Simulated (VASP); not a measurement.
# Lattice of NiS2 (Vaesite) across functionals and dispersion corrections, part 4 of 4

How close do the usual functionals, with and without dispersion, come to the cell of NiS2 (Vaesite)? The start is a cell from a database of measured crystal structures.

VASP 6.6.1, plane waves and PAW; the level of theory is named at each step.

Still holding for the runs below: The magnetic state follows from one typed start and may not be the lowest. Experiment finds antiferromagnetic order in this phase (below 38 K, arxiv:1508.05020), so this ferromagnetic run describes another state. The k-mesh is coarse for a metal.

So far. Step 4 (Relaxation with r2SCAN): It ends at 15.39 Å³/atom, +0.4 % from the start, with -0.05 GPa left. The conventional cell has a = 5.694 Å. The largest moment is 1.35 μB. Step 5 (Relaxation with r2SCAN + rVV10): It ends at 15.19 Å³/atom, -0.9 % from the start, with -0.08 GPa left. The conventional cell has a = 5.670 Å. The largest moment is 1.34 μB. Against plain r2SCAN, the dispersion term moves a by -0.4 %.

**6. Relaxation with SCAN**

This step: SCAN, spin-polarised from a ferromagnetic start; plane waves and PAW (Ni, S) (VASP 6.6.1).

SCAN adds the kinetic-energy density; it is numerically more delicate than r2SCAN.

INCAR

```
SYSTEM = NiS2
PREC = Accurate
ENCUT = 520
EDIFF = 1E-06
NELM = 100
ISMEAR = -1
SIGMA = 0.05
LREAL = .FALSE.
ALGO = Normal
METAGGA = SCAN
LASPH = .TRUE.
NBANDS = 65
ISPIN = 2
MAGMOM = 1 1 1 1 0 0 0 0 0 0 0 0
LMAXMIX = 4
LORBIT = 11
LWAVE = .FALSE.
LCHARG = .FALSE.
KPAR = 8
IBRION = 2
NSW = 60
ISIF = 3
EDIFFG = -0.01
```

POSCAR

```
NiS2
1.0
    5.6873000000      0.0000000000      0.0000000000
    0.0000000000      5.6873000000      0.0000000000
    0.0000000000      0.0000000000      5.6873000000
Ni S
4 8
Direct
    0.0000000000      0.0000000000      0.0000000000
    0.5000000000      0.0000000000      0.5000000000
    0.5000000000      0.5000000000      0.0000000000
    0.0000000000      0.5000000000      0.5000000000
    0.3955000000      0.3955000000      0.3955000000
    0.1045000000      0.6045000000      0.8955000000
    0.8955000000      0.1045000000      0.6045000000
    0.6045000000      0.8955000000      0.1045000000
    0.6045000000      0.6045000000      0.6045000000
    0.8955000000      0.3955000000      0.1045000000
    0.1045000000      0.8955000000      0.3955000000
    0.3955000000      0.1045000000      0.8955000000
```

KPOINTS

```
Automatic mesh
0
Gamma
4 4 4
0 0 0
```

The projector-augmented-wave data sets are Ni and S (PBE family, release 64).

Launch:

```
> mpirun -np 8 vasp_std
```

The log of the run:

```text
[... set-up lines as in an earlier step ...]
 entering main loop
       N       E                     dE             d eps       ncg     rms          rms(c)
DAV:   1     0.699714177656E+03    0.69971E+03   -0.37293E+04  2860   0.146E+03
DAV:   2    -0.517845291438E+02   -0.75150E+03   -0.70460E+03  2885   0.370E+02
DAV:   3    -0.160025295656E+03   -0.10824E+03   -0.10163E+03  3353   0.145E+02
DAV:   4    -0.166604328925E+03   -0.65790E+01   -0.64340E+01  3464   0.350E+01
[...]
DAV:  20    -0.146970859105E+03    0.70086E-04   -0.26695E-06  2391   0.135E-02    0.109E-02
DAV:  21    -0.146970867921E+03   -0.88156E-05   -0.51912E-07  1908   0.101E-02    0.289E-03
DAV:  22    -0.146970867952E+03   -0.31664E-07   -0.63104E-07  1813   0.416E-03
   1 F= -.14697087E+03 E0= -.14696268E+03  d E =-.146971E+03  mag=     7.8631
[...]
2 F= -.14697808E+03 E0= -.14697131E+03  d E =-.720911E-02  mag=     7.9002
[...]
3 F= -.14697973E+03 E0= -.14697256E+03  d E =-.886450E-02  mag=     7.8904
[...]
4 F= -.14697948E+03 E0= -.14697210E+03  d E =-.861385E-02  mag=     7.8852
[...]
5 F= -.14698037E+03 E0= -.14697305E+03  d E =-.890185E-03  mag=     7.8871
 trial-energy change:   -0.000890  1 .order   -0.000294   -0.000553   -0.000035
 step:   0.9237(harm=  0.9781)  dis= 0.00087  next Energy=  -146.980372 (dE=-0.890E-03)
 reached required accuracy - stopping structural energy minimisation
```

Run time: 7.1 min. Hardware: 8 MPI ranks of Intel Xeon 6975P-C (Granite Rapids), shared host; peak memory 4 GiB; 57 min of CPU time.

Parts of OUTCAR (step 6):

```text
  Total        0.0011497      0.0011497      0.0011497     -0.0000000     -0.0000000      0.0000000
  in kB        0.0099153      0.0099153      0.0099153     -0.0000000     -0.0000000      0.0000000
  external PRESSURE =       0.0099153 kB  Pullay stress =       0.0000000 kB

 POSITION                                       TOTAL-FORCE (eV/Angst)
 -----------------------------------------------------------------------------------
      0.00000      0.00000      0.00000        -0.000000     -0.000000      0.000000
      2.85300     -0.00000      2.85300        -0.000000     -0.000000      0.000000
      2.85300      2.85300     -0.00000        -0.000000     -0.000000      0.000000
      0.00000      2.85300      2.85300         0.000000     -0.000000      0.000000
      2.25612      2.25612      2.25612         0.001622      0.001622      0.001622
      0.59688      3.44989      5.10912        -0.001622     -0.001622      0.001622
      5.10912      0.59688      3.44989         0.001622     -0.001622     -0.001622
      3.44989      5.10912      0.59688        -0.001622      0.001622     -0.001622
      3.44989      3.44989      3.44989        -0.001622     -0.001622     -0.001622
      5.10912      2.25612      0.59688         0.001622      0.001622     -0.001622
      0.59688      5.10912      2.25612        -0.001622      0.001622      0.001622
      2.25612      0.59688      5.10912         0.001622     -0.001622      0.001622
 -----------------------------------------------------------------------------------
    total drift:                               -0.000000      0.000000     -0.000000

  FREE ENERGIE OF THE ION-ELECTRON SYSTEM (eV)
  ---------------------------------------------------
  free  energy   TOTEN  =      -146.9803719872 eV

  energy  without entropy=     -146.9657322805  energy(sigma->0) =     -146.97305213

 magnetization (x)
# of ion       s       p       d       tot
------------------------------------------
    1        0.003  -0.002   1.429   1.430
    2        0.003  -0.002   1.429   1.430
    3        0.003  -0.002   1.429   1.430
    4        0.003  -0.002   1.429   1.430
    5        0.028   0.162   0.000   0.191
    6        0.028   0.162   0.000   0.191
    7        0.028   0.162   0.000   0.191
    8        0.028   0.162   0.000   0.191
    9        0.028   0.162   0.000   0.191
   10        0.028   0.162   0.000   0.191
   11        0.028   0.162   0.000   0.191
   12        0.028   0.162   0.000   0.191
--------------------------------------------------
tot          0.237   1.291   5.718   7.245

[... 2 parts as in an earlier step ...]

[... 2 further parts left out ...]
[key lines of the parts left out:]
E-fermi :   7.9318
```

Spin moment in the PAW sphere by atom:

| atom | spin moment in the PAW sphere (μB) |
| --- | --- |
| Ni1 | 1.43 |
| Ni2 | 1.43 |
| Ni3 | 1.43 |
| Ni4 | 1.43 |
| S5 | 0.19 |
| S6 | 0.19 |
| S7 | 0.19 |
| S8 | 0.19 |
| S9 | 0.19 |
| S10 | 0.19 |
| S11 | 0.19 |
| S12 | 0.19 |

It ends at 15.48 Å³/atom, +1.0 % from the start, with 0.00 GPa left. The conventional cell has a = 5.706 Å. The largest moment is 1.43 μB.

**7. The cells as a table**

This step: relaxed cells at several levels; plane waves and PAW (VASP 6.6.1).

No new run; the numbers come from the runs before.

Lengths are those of the conventional cell; cost is the wall time of each run, as given at its step, times its ranks, without the set-up around it. Results by level, by row:

| level | volume (Å³/atom) | change from the start (%) | a (Å) | largest site moment (μB) | cost (core minutes) |
| --- | --- | --- | --- | --- | --- |
| LDA | 13.71 | -10.6 | 5.48 | 0 | 31.1 |
| PBEsol | 14.03 | -8.5 | 5.521 | 0 | 33.7 |
| r2SCAN | 15.39 | 0.4 | 5.694 | 1.352 | 36.5 |
| r2SCAN + rVV10 | 15.19 | -0.9 | 5.67 | 1.34 | 107 |
| SCAN | 15.48 | 1 | 5.706 | 1.43 | 56.9 |

**8. Results**

```json
{
  "volume, LDA": "13.71 Å³/atom",
  "volume, PBEsol": "14.03 Å³/atom",
  "volume, r2SCAN": "15.39 Å³/atom",
  "volume, r2SCAN + rVV10": "15.19 Å³/atom",
  "volume, SCAN": "15.48 Å³/atom"
}
```

What this shows: For NiS2 (Vaesite) the levels give volumes between 13.71 Å³/atom (LDA) and 15.48 Å³/atom (SCAN), a spread of 12.9 %, while the cost of the finished runs spans a factor of 3.4. Within 1 % of experiment on every length: r2SCAN, r2SCAN + rVV10 and SCAN. The nearest, r2SCAN, is among the cheap ones. Thermal and zero-point expansion, often some tenths of a per cent in length, bear on this order: with the measured lengths lowered by an assumed 0.4 % the nearest becomes r2SCAN + rVV10. The costs hold the number of ionic steps as well as the price of the functional. LDA and PBEsol ended without moments and the others with them, so the comparison mixes magnetic states. Adding rVV10 to r2SCAN changes the volume by -1.3 % (a by -0.4 %). Within 0.02 Å all end in space group Pa-3; the runs can't lower the symmetry of the start. The k-sampling is coarse for a metal, so the Fermi level, moments, pressures and the shape of the cell carry errors. Only the typed magnetic starts were tried, so the magnetic ground state may differ and with it the other results. Only ferromagnetic starts were used, while the crystal orders antiferromagnetically, so what depends on the order belongs to another state. The largest site moment differs between levels, from 0.00 μB (LDA) to 1.43 μB (SCAN); larger moments and larger volumes go together in magnets, so the two can't be judged apart. Each is a single relaxation on the plane waves of the start cell, so larger changes of volume carry a basis-set error that was not tested here.

Computed beside measured:

| quantity | measured | LDA | PBEsol | r2SCAN | r2SCAN + rVV10 | SCAN |
| --- | --- | --- | --- | --- | --- | --- |
| lattice constant a (Å) | 5.6893 | 5.480 (-3.7 %) | 5.521 (-3.0 %) | 5.694 (+0.1 %) | 5.670 (-0.3 %) | 5.706 (+0.3 %) |

Measured values from arxiv:1508.05020 (2015).

How well it matches: For the lattice constant a, of the levels listed nearest comes r2SCAN (+0.1 %) and farthest LDA (-3.7 %). The runs are ferromagnetic and the sample is antiferromagnetic, so the match is not graded. For lattice constants the calculation has a static lattice, without zero-point motion or thermal expansion.

[Lines on the potential files, build, host, timing and source positions are cut from VASP's logs without a mark.]

[Logs are printed without paths, hosts, clocks, repeated set-up lines and the standing remarks that a program may print on its own settings, such as how far it seeks lower states.]

[Hosts, paths, dates, database ids (printed as entryN), source tags and the programs' standing remarks are cut or masked in the printed files.]

[A measured line is paired with the nearest computed mode of its activity, which favours agreement.]

[In band tables of VASP the shares of atoms and orbitals are scaled to a sum of 1 inside the atoms' spheres.]
